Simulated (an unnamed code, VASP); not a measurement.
**MoSe2 in two plane-wave programs**

Aim: how closely do two programs agree when they are given the same cell, functional and k mesh? The structure shown is the start of the unnamed-code relaxation below; VASP solves that cell, so the two are compared at the walk's first step.

Main program and level: unnamed code; plane waves, with VASP 6.6.1 beside it; LDA, PBEsol and RPBE.

## (1) The starting structure

The cell holds 3 atoms: 2 Se and 1 Mo. Cell: a = 3.288 Å, b = 3.288 Å, c = 19.225 Å, α = 90.0°, β = 90.0°, γ = 120.0°. It derives from MoSe2. Vacuum lies along c.

## (2) the unnamed code: relaxation, LDA

The unnamed code runs on its default PAW (the set named soft_2) files.

The two programs are compared at the cell with which this relaxation starts, whose forces are those of its first step.

File input.yaml:

```yaml
crystal:
  lattice:
    - [3.288, 0.0, 0.0]
    - [-1.644, 2.847491528, 0.0]
    - [0.0, 0.0, 19.225]
  atoms:
    - { symbol: Se, position: [0.666666667, 0.333333333, 0.583875163] }
    - { symbol: Mo, position: [0.333333333, 0.666666667, 0.5] }
    - { symbol: Se, position: [0.666666667, 0.333333333, 0.416124837] }
kpoints:
  mp_grid: { grid: [12, 12, 1] }
scf:
  occupations: { method: fermi_dirac, width: 0.02 }
  n_extra_bands: 8
hamiltonian:
  xc: lda
  pseudopotentials: { kind: paw }
output:
  forces: true
  write_potential: true
  volumetric_format: []
relax:
  f_tol: 0.01
  max_steps: 40
  cell: { fix: [c, alpha, beta] }
```

Command:

```console
$ dft run input.yaml --threads 4 --pin off --max-ram 8192MiB --backend cpu --events-out ev --progress --plain --runs-dir out
```

Numbers of over 12 decimals in the logs are rounded to 6 here.

The log of the run:

```text
scf.n_extra_bands = 8 over 23 filled bands (N_el = 46.0): the run solves 31 bands
Engine: dft, aarch64-unknown-linux-gnu
Pseudopotentials: kind: paw
Pseudopotential: Se, paw, valence charge 16, recommended cutoff 420 eV (normal), Se.paw
Pseudopotential: Mo, paw, valence charge 14, recommended cutoff 420 eV (normal), Mo.paw
Functional definition: SPW92
  exchange = slater_x
  correlation = pw_c
Crystal: 3 atoms, lattice volume = 179.995 Å³
Basis set: ecut = 420 eV, 3557 PW (Γ)
Bands: 31, of which v1, the nominal top of the filled ones, is band 23 counted from 1 (22 counted from 0)
Symmetry: 12 space group operations
Space group: P-6m2 (ITA 187), of the structure as read, at distance tolerance 5.6e-5 Å
k-points: 19 of 144 (time reversal used)
Non-local potential: Se, projectors of the file, l = 0: 2, l = 1: 2, l = 2: 3, l = 3: 1
Non-local potential: Mo, projectors of the file, l = 0: 3, l = 1: 2, l = 2: 2, l = 3: 1
PAW form: soft (Blöchl's): semilocal exchange-correlation on the pseudo side does not see the compensation charge
PAW frozen core: Se, regenerated for the run's functional, and the local potential with it (the file was generated under x = pbe(κ = 0.804, μ = 0.219515), c = pbe(β = 0.066725))
PAW frozen core: Mo, regenerated for the run's functional, and the local potential with it (the file was generated under x = pbe(κ = 0.804, μ = 0.219515), c = pbe(β = 0.066725))
PAW one-centre angular grid: Se, 590 points (default); XC on 64 Gauss nodes
PAW one-centre angular grid: Mo, 590 points (default); XC on 64 Gauss nodes
Initial density: superposition of atomic densities (neutral atoms: chi_scale 0, normalization atom), corrected by the library's trained network
Initial wavefunctions: pseudopotential atomic-orbital guess
Functional: x = slater, c = lda
SCF iter   1: F=—  HF=-15611.406052 eV  |F-HF|=—  |Δ(HF+E_count)|=         —  Δρ=4.05e-3  dr2=8.76e-3  ethr=1.77e-3  ⟨swp⟩=9.5  Hψ=3010  notcnv=0  defer=1
preconditioner: auto → none  [insulator: Δε(μ)=1.459 eV  Ē_g=10.143 eV  σ=0.020 eV  W_gap=1.00  n_scr=12 (ndim 8)  ℏωp=11.7 eV  f_vac=0.655  D(μ)=0.00/eV (n_scr^D=0)  ε∞_Penn≈2.3]
SCF iter   2: F=—  HF=-15611.406383 eV  |F-HF|=—  |Δ(HF+E_count)|=   3.31e-4  Δρ=1.97e-3  dr2=2.96e-3  ethr=1.91e-5  ⟨swp⟩=2.6  Hψ=1069  notcnv=0  defer=71
SCF iter   3: F=—  HF=-15611.410343 eV  |F-HF|=—  |Δ(HF+E_count)|=   3.96e-3  Δρ=2.09e-3  dr2=2.45e-2  ethr=6.44e-6  ⟨swp⟩=2.4  Hψ=1064  notcnv=0  defer=71  recentre
SCF iter   4: F=—  HF=-15611.407241 eV  |F-HF|=—  |Δ(HF+E_count)|=   3.10e-3  Δρ=3.11e-4  dr2=1.63e-4  ethr=6.44e-6  ⟨swp⟩=2.0  Hψ=812  notcnv=0  defer=71
SCF iter   5: F=—  HF=-15611.407259 eV  |F-HF|=—  |Δ(HF+E_count)|=   1.85e-5  Δρ=7.97e-5  dr2=3.53e-6  ethr=3.55e-7  ⟨swp⟩=2.9  Hψ=965  notcnv=0  defer=71
SCF iter   6: F=—  HF=-15611.407234 eV  |F-HF|=—  |Δ(HF+E_count)|=   2.53e-5  Δρ=1.21e-5  dr2=1.87e-7  ethr=7.67e-9  ⟨swp⟩=3.1  Hψ=1018  notcnv=0  defer=71
SCF iter   7: F=-15611.407234 eV  HF=-15611.407234 eV  |F-HF|=3.35e-9  |Δ(HF+E_count)|=   5.80e-9  Δρ=2.97e-6  dr2=1.15e-8  ethr=2.17e-10  ⟨swp⟩=10.9  Hψ=3878  notcnv=0
SCF 1 converged in 7 iterations: F = -15611.407234 eV  dr2 = 1.15e-8
  greatest PAW one-centre occupation: 1.000 electrons in one spin orbital (limit 2), on the Se atom at site 2 (counted from 0), in its partial waves of l = 2
relax step   1: F+E_penalty+E_count = -15611.40723408 eV  Δ(F+E_penalty+E_count) = +0.000e0 eV  max|allowed force component| = 4.946e-1 eV/Å  Δτ_max = 0.0000 Å  P = +0.153 GPa  Ω = 179.995 Å³  fix = [c, alpha, beta]  reactions: c +1.422 GPa  (7 SCF iters, dr2 threshold 1.00e-7 eV, accepted)
[...]
relax step   4: F+E_penalty+E_count = -15611.43614012 eV  Δ(F+E_penalty+E_count) = -8.168e-5 eV  max|allowed force component| = 2.740e-3 eV/Å  Δτ_max = 0.0011 Å  P = -0.007 GPa  Ω = 175.240 Å³  energy of the carried Pulay correction = +2.952e-4 eV  fix = [c, alpha, beta]  reactions: c -0.010 GPa  (4 SCF iters, dr2 threshold 6.06e-8 eV, accepted)
[...]
relax step   5: F+E_penalty+E_count = -15611.43584886 eV  Δ(F+E_penalty+E_count) = +2.913e-4 eV  max|allowed force component| = 2.693e-3 eV/Å  Δτ_max = 0.0000 Å  P = -0.007 GPa  Ω = 175.240 Å³  fix = [c, alpha, beta]  reactions: c -0.010 GPa  stress off target by 5.75e-3 GPa on what of the cell is left free  SCF on the basis re-selected at this cell (its energy is not comparable with the rows above)  (6 SCF iters)
basis re-selected at this cell: Δ(F+E_penalty+E_count) = +2.913e-4 eV, ΔP = -0.000 GPa vs the last step (what re-selecting the basis moved, of the pressure what is left beyond the Pulay correction that the steps carried, after the strain that the cell walked since its last selection, with what the two solves' SCF thresholds leave and, on support functions, any second-order correction that the steps lacked; it is no m [...]
WARN: The output density's exchange-correlation potential varies sharply where the density is thin. Do not read a vacuum level from v_tot or v_xc, or from such a field of the output density. On a cell that repeats whose density bears no net charge and no dipole along the vacuum's axis use v_es (v_loc + v_h of the components); under efield.dipole_correction with no amplitude use v_es + v_field, which holds any externa [...]
SCF converged after 6 iterations
Free energy (F): -15611.435849 eV
Harris-Foulkes:  -15611.435849 eV  (|F-HF|=1.09e-11)
Internal energy: -15611.435849 eV  (E = F + TS)
E sigma→0 (E₀):  -15611.435849 eV
Fermi energy:    1.218939 eV
--- Per-component energies (eV) ---
  E_band       = -1350.959854
  E_kinetic    = 683.375648
  E_local      = -41811.535223  (includes V_loc(G=0)·N_el)
  E_nonlocal   = -1029.746044
  E_hartree    = 20477.891453
  E_xc         = -391.393870
  E_vxc        = -427.956790  (∫ρ·V_xc dr)
  E_paw        = -6743.646174  (= ΣΔE_a)
  E_vpaw       = 279.120808  (= ΣTr[D̂ρ^β])
  E_aug_tail   = -0.001205  (compensation charges beyond the density's cutoff)
  E_ewald      = 13198.712025
  E_core_change = 4.907541  (= ΣΔE_core)
  E_smearing   = -0.000000  (= −TS)
  E_closure    = 0.000000  (closes the sum)
  Σ components = -15611.435849   (vs F -15611.435849, Δ=0.00e0)
--- Forces (eV/Å), atoms counted from 1 ---
  atom   1  Se    -0.00000000    -0.00000000    -0.00269269
  atom   2  Mo     0.00000000     0.00000000    -0.00000000
  atom   3  Se     0.00000000    -0.00000000     0.00269269
  max |Σ_I F_I| component: 3.82e-17 eV/Å
--- Stress (GPa, compression-positive) ---
       -0.005747       0.000000      -0.000000
        0.000000      -0.005747      -0.000000
       -0.000000      -0.000000      -0.010486
  P = ⅓ Tr σ = -0.0073 GPa (-0.073 kbar)
--- Band table (eV; the first three rows and the last of 19) ---
  k-point 0: bands = [... 19 lower, -1.5607, -0.6929, -0.6929, 0.0370, 3.4839, 3.4839, 3.7530, 3.7530, ... 4 higher]
  k-point 1: bands = [... 19 lower, -1.6419, -0.8597, -0.5554, 0.0196, 3.1817, 3.2679, 3.5943, 3.6377, ... 4 higher]
  k-point 2: bands = [... 19 lower, -1.3488, -1.2547, -0.5873, -0.1154, 2.5578, 2.8762, 3.2234, 3.9796, ... 4 higher]
  k-point 18: bands = [... 19 lower, -3.0043, -2.6367, -1.7583, 0.4151, 2.0523, 3.0051, 3.7178, 5.1188, ... 4 higher]
--- Relaxed structure (4 steps of the walk, 3 accepted, 1 SCFs on fresh bases) ---
  F+E_penalty+E_count = -15611.43584886 eV   max|allowed force component| = 2.693e-3 eV/Å   (the final SCF, on the basis selected at the relaxed cell)
  cell:  # Å, volume = 175.2400 Å³
    - [3.244279, 0, 0]
    - [-1.622139, 2.809628, 0]
    - [0, 0, 19.225]
  atoms:
    - { symbol: Se, position: [0.666667, 0.333333, 0.586142] }
    - { symbol: Mo, position: [0.333333, 0.666667, 0.5] }
    - { symbol: Se, position: [0.666667, 0.333333, 0.413858] }
```

Wall time 8.8 s (4 threads of Arm Neoverse V2, shared host); peak memory 0.48 GiB.

## (3) VASP: single point, LDA, start cell

The same cell, functional (in two slightly different forms), mesh and smearing now go to VASP, with its own data sets.

Lines of VASP's logs that name or quote its potential files are left out.

File INCAR:

```
SYSTEM = MoSe2
PREC = Accurate
ENCUT = 400
EDIFF = 1E-06
NELM = 120
ISMEAR = -1
SIGMA = 0.02
LREAL = .FALSE.
ALGO = Normal
GGA = CA
NBANDS = 19
LASPH = .TRUE.
LORBIT = 11
LWAVE = .FALSE.
LCHARG = .FALSE.
ISIF = 2
GGA_COMPAT = .FALSE.
EFERMI = MIDGAP
KPAR = 2
```

File POSCAR:

```
MoSe2
1.0
    3.2880000000      0.0000000000      0.0000000000
   -1.6440000000      2.8474920000      0.0000000000
    0.0000000000      0.0000000000     19.2250000000
Se Mo
2 1
Direct
    0.6666666667      0.3333333333      0.5838751625
    0.6666666667      0.3333333333      0.4161248375
    0.3333333333      0.6666666667      0.5000000000
```

File KPOINTS:

```
Automatic mesh
0
Gamma
12 12 1
0 0 0
```

PAW data sets: Se and Mo_sv (LDA family, release 64).

Command:

```console
$ mpirun -np 2 vasp_std
```

The log of the run:

```text
[banner, memory and clock lines left out]
running    2 mpi-ranks, on    1 nodes
 distrk:  each k-point on    1 cores,    2 groups
 distr:  one band on    1 cores,    1 groups

 POSCAR found type information on POSCAR SeMo
 POSCAR found :  2 types and       3 ions
 LDA part: xc-table for (Slater(with rela. corr.)+CA(PZ))
 , standard interpolation
 POSCAR, INCAR and KPOINTS ok, starting setup
 FFT: planning ... GRIDC
 FFT: planning ... GRID_SOFT
 FFT: planning ... GRID
 WAVECAR not read
 entering main loop
       N       E                     dE             d eps       ncg     rms          rms(c)
DAV:   1     0.122546686734E+03    0.12255E+03   -0.12247E+04  1002   0.882E+02
DAV:   2    -0.157458490286E+02   -0.13829E+03   -0.13590E+03   986   0.215E+02
DAV:   3    -0.234079375750E+02   -0.76621E+01   -0.76080E+01   911   0.462E+01
DAV:   4    -0.235154723615E+02   -0.10753E+00   -0.10744E+00   898   0.571E+00
DAV:   5    -0.235171036508E+02   -0.16313E-02   -0.16311E-02   900   0.664E-01    0.198E+01
DAV:   6    -0.228147303636E+02    0.70237E+00   -0.73437E+00   796   0.174E+01    0.529E+00
DAV:   7    -0.226504369946E+02    0.16429E+00   -0.40724E+00   821   0.119E+01    0.537E+00
DAV:   8    -0.224814617404E+02    0.16898E+00   -0.77922E-01   830   0.563E+00    0.822E-01
DAV:   9    -0.224793397343E+02    0.21220E-02   -0.30486E-02   847   0.990E-01    0.486E-01
DAV:  10    -0.224781539199E+02    0.11858E-02   -0.63066E-03   808   0.558E-01    0.629E-02
DAV:  11    -0.224782620550E+02   -0.10814E-03   -0.38946E-04   882   0.120E-01    0.454E-02
DAV:  12    -0.224784985662E+02   -0.23651E-03   -0.11365E-04   822   0.459E-02    0.222E-02
DAV:  13    -0.224788282080E+02   -0.32964E-03   -0.24420E-04   775   0.639E-02    0.230E-02
DAV:  14    -0.224790897644E+02   -0.26156E-03   -0.50522E-05   774   0.367E-02    0.148E-02
DAV:  15    -0.224791911900E+02   -0.10143E-03   -0.13293E-05   780   0.158E-02    0.653E-03
DAV:  16    -0.224792384633E+02   -0.47273E-04   -0.45009E-06   705   0.563E-03    0.234E-03
DAV:  17    -0.224792561350E+02   -0.17672E-04   -0.55754E-06   754   0.662E-03    0.287E-03
DAV:  18    -0.224792708941E+02   -0.14759E-04   -0.41049E-07   659   0.210E-03    0.118E-03
DAV:  19    -0.224792863625E+02   -0.15468E-04   -0.79655E-07   665   0.277E-03    0.953E-04
DAV:  20    -0.224792908716E+02   -0.45091E-05   -0.20834E-07   669   0.142E-03    0.264E-04
DAV:  21    -0.224792917375E+02   -0.86589E-06   -0.23494E-08   544   0.469E-04
   1 F= -.22479292E+02 E0= -.22479292E+02  d E =-.788217E-17
```

Hardware: 2 MPI ranks of Intel Xeon Platinum 8488C (Sapphire Rapids), shared host.

OUTCAR, selected parts (step 3):

```text
ion  position               nearest neighbor table
   1  0.667  0.333  0.584-   3 2.49   3 2.49   3 2.49
   2  0.667  0.333  0.416-   3 2.49   3 2.49   3 2.49
   3  0.333  0.667  0.500-   1 2.49   2 2.49   1 2.49   2 2.49   1 2.49   2 2.49

  LATTYP: Found a hexagonal cell.
 ALAT       =     3.2880000000
 C/A-ratio  =     5.8470194647

 Subroutine GETGRP returns: Found 12 space group operations
 (whereof 12 operations were pure point group operations)

The static configuration has the point symmetry D_3h.

 Found     19 irreducible k-points:

   k-points           NKPTS =     19   k-points in BZ     NKDIM =     19   number of bands    NBANDS=     19

   dimension x,y,z NGX =    24 NGY =   24 NGZ =  126
   dimension x,y,z NGXF=    48 NGYF=   48 NGZF=  252

   ENCUT  =  400.0 eV  29.40 Ry    5.42 a.u.   5.36  5.36 31.35*2*pi/ulx,y,z

   NELECT =      26.0000    total number of electrons

 k-points in reciprocal lattice and weights: Automatic mesh
   0.00000000  0.00000000  0.00000000       0.007
   0.08333333 -0.00000000  0.00000000       0.042
   0.16666667  0.00000000  0.00000000       0.042
   0.25000000 -0.00000000  0.00000000       0.042
   0.33333333 -0.00000000  0.00000000       0.042
   0.41666667 -0.00000000  0.00000000       0.042
   0.50000000 -0.00000000  0.00000000       0.021
   0.08333333  0.08333333  0.00000000       0.042
   0.16666667  0.08333333  0.00000000       0.083
[...]
0.33333333  0.25000000  0.00000000       0.083
   0.33333333  0.33333333  0.00000000       0.014

 average (electrostatic) potential at core
       1 -65.8321       2 -65.8321       3 -83.1988

 E-fermi :  -1.0538

 k-point     1 :       0.0000    0.0000    0.0000
  band No.  band energies     occupation
    ...
      9      -4.1307      2.00000
     10      -3.4547      2.00000
     11      -3.0471      2.00000
     12      -3.0471      2.00000
     13      -1.8658      2.00000
     14       1.2450      0.00000
     15       1.2450      0.00000
     16       1.6040      0.00000
     17       1.6040      0.00000
     18       3.1789      0.00000
    ...

 k-point     2 :       0.0833   -0.0000    0.0000
  band No.  band energies     occupation
    ...
      9      -4.0296      2.00000
     10      -3.8851      2.00000
     11      -3.2071      2.00000
     12      -2.7509      2.00000
     13      -1.9041      2.00000
     14       0.9670      0.00000
     15       1.1593      0.00000
     16       1.4073      0.00000
     17       1.4462      0.00000
     18       3.4327      0.00000
    ...

 k-point     3 :       0.1667    0.0000    0.0000
  band No.  band energies     occupation
    ...
      9      -4.5145      2.00000
     10      -3.7446      2.00000
     11      -3.5872      2.00000
     12      -2.6572      2.00000
     13      -2.0999      2.00000
     14       0.5207      0.00000
     15       0.6956      0.00000
     16       1.0723      0.00000
     17       1.7772      0.00000
     18       3.8508      0.00000
    ...

  Total       -0.4318511     -0.4318512      1.7630220     -0.0000000      0.0000000      0.0000000
  in kB       -3.8440047     -3.8440060     15.6930605     -0.0000000      0.0000000      0.0000000
  external PRESSURE =       2.6683499 kB  Pullay stress =       0.0000000 kB

  energy-cutoff  :      400.00
  volume of cell :      180.00
      direct lattice vectors                 reciprocal lattice vectors
     3.288000000  0.000000000  0.000000000     0.304136253  0.175593118  0.000000000
    -1.644000000  2.847492000  0.000000000     0.000000000  0.351186237  0.000000000
     0.000000000  0.000000000 19.225000000     0.000000000  0.000000000  0.052015605

 POSITION                                       TOTAL-FORCE (eV/Angst)
 -----------------------------------------------------------------------------------
      1.64400      0.94916     11.22500         0.000000      0.000000      0.576526
      1.64400      0.94916      8.00000         0.000000      0.000000     -0.576526
     -0.00000      1.89833      9.61250        -0.000000     -0.000000     -0.000000
 -----------------------------------------------------------------------------------
    total drift:                               -0.000000      0.000007     -0.000000

  FREE ENERGIE OF THE ION-ELECTRON SYSTEM (eV)
  ---------------------------------------------------
  free  energy   TOTEN  =       -22.4792917375 eV

  energy  without entropy=      -22.4792917375  energy(sigma->0) =      -22.47929174

 total charge
# of ion       s       p       d       tot
------------------------------------------
    1        1.480   2.356   0.069   3.906
    2        1.480   2.356   0.069   3.906
    3        2.288   6.203   4.029  12.520
--------------------------------------------------
tot          5.249  10.916   4.167  20.332

[... 3 further parts left out ...]
```

This run has no spin polarisation, so a moment on Mo, if there is one, isn't seen.

## (4) Comparison

Known differences besides the potentials themselves: the two LDA forms differ slightly; the data sets hold 46 valence electrons in the unnamed code (on its default PAW (the set named soft_2) files) and 26 in VASP; the cutoff is 420 eV in the unnamed code and 400 eV in VASP; VASP's log shows a relativistic correction to its local exchange, the unnamed code's none. Total energies have different zeros and are not compared.

Forces (eV/Å; atoms numbered as in POSCAR):

```csv
atom,"unnamed code x, y, z","VASP x, y, z"
Se1,"0.000, 0.000, 0.495","0.000, 0.000, 0.577"
Se2,"0.000, 0.000, -0.495","0.000, 0.000, -0.577"
Mo3,"0.000, 0.000, 0.000","0.000, 0.000, 0.000"
```

The forces differ by 39 meV/Å r.m.s., which is 14.2 % of the r.m.s. force of 0.272 eV/Å (both taken over all components). Where the cell holds vacuum, a pressure given here is an average over it and none of the material.

## (5) Further runs

Further runs change the set-up of one program: the unnamed code's method, potentials or start, or VASP's data sets, cutoff or form of LDA. The table gives that difference for each run.

```
                                                           run  r.m.s. force difference (meV/Å)
                                                      as above                               39
VASP with the data sets Se_sv_GW and Mo and a cutoff of 620 eV                              6.2
```

## (6) the unnamed code: relaxation, PBEsol

The two programs are compared at the cell with which this relaxation starts, whose forces are those of its first step.

The structure compared here is the start of the unnamed-code relaxation; VASP solves that cell, so the two are compared at the walk's first step.

Changes to input.yaml since step 2:

```diff
@@ -15,3 +15,3 @@
 hamiltonian:
-  xc: lda
+  xc: pbesol
   pseudopotentials: { kind: paw }
```

Command:

```console
$ dft run input.yaml --threads 4 --pin off --max-ram 8192MiB --backend cpu --events-out ev --progress --plain --runs-dir out
```

The log of the run:

```text
[...]
Crystal: 3 atoms, lattice volume = 179.995 Å³
Basis set: ecut = 420 eV, 3557 PW (Γ), exchange–correlation on 48×48×270 points (8 copies of the dense FFT grid, shifted against one another)
Bands: 31, of which v1, the nominal top of the filled ones, is band 23 counted from 1 (22 counted from 0)
Symmetry: 12 space group operations
[...]
--- Relaxed structure (4 steps of the walk, 3 accepted, 1 SCFs on fresh bases) ---
[...]
cell:  # Å, volume = 177.7598 Å³
    - [3.267520, 0, 0]
    - [-1.633760, 2.829756, 0]
    - [0, 0, 19.225]
  atoms:
    - { symbol: Se, position: [0.666667, 0.333333, 0.586515] }
    - { symbol: Mo, position: [0.333333, 0.666667, 0.5] }
    - { symbol: Se, position: [0.666667, 0.333333, 0.413485] }
[key lines of the parts left out:]
SCF converged after 6 iterations
Free energy (F): -15747.994746 eV
Fermi energy:    1.321021 eV
P = ⅓ Tr σ = -0.0052 GPa (-0.052 kbar)
```

Run time: 9.2 s. Hardware: 4 threads of Arm Neoverse V2, shared host; peak memory 0.51 GiB.

(Continued in part 2 of 2.)

[Lines on the potential files, build, host, timing and source positions are cut from VASP's logs without a mark.]

[Logs are printed without paths, hosts, clocks, repeated set-up lines and the standing remarks that a program may print on its own settings, such as how far it seeks lower states.]

[Hosts, paths, dates, database ids (printed as entryN), source tags and the programs' standing remarks are cut or masked in the printed files.]

[VASP runs that did not converge can be left out without a line of their own.]
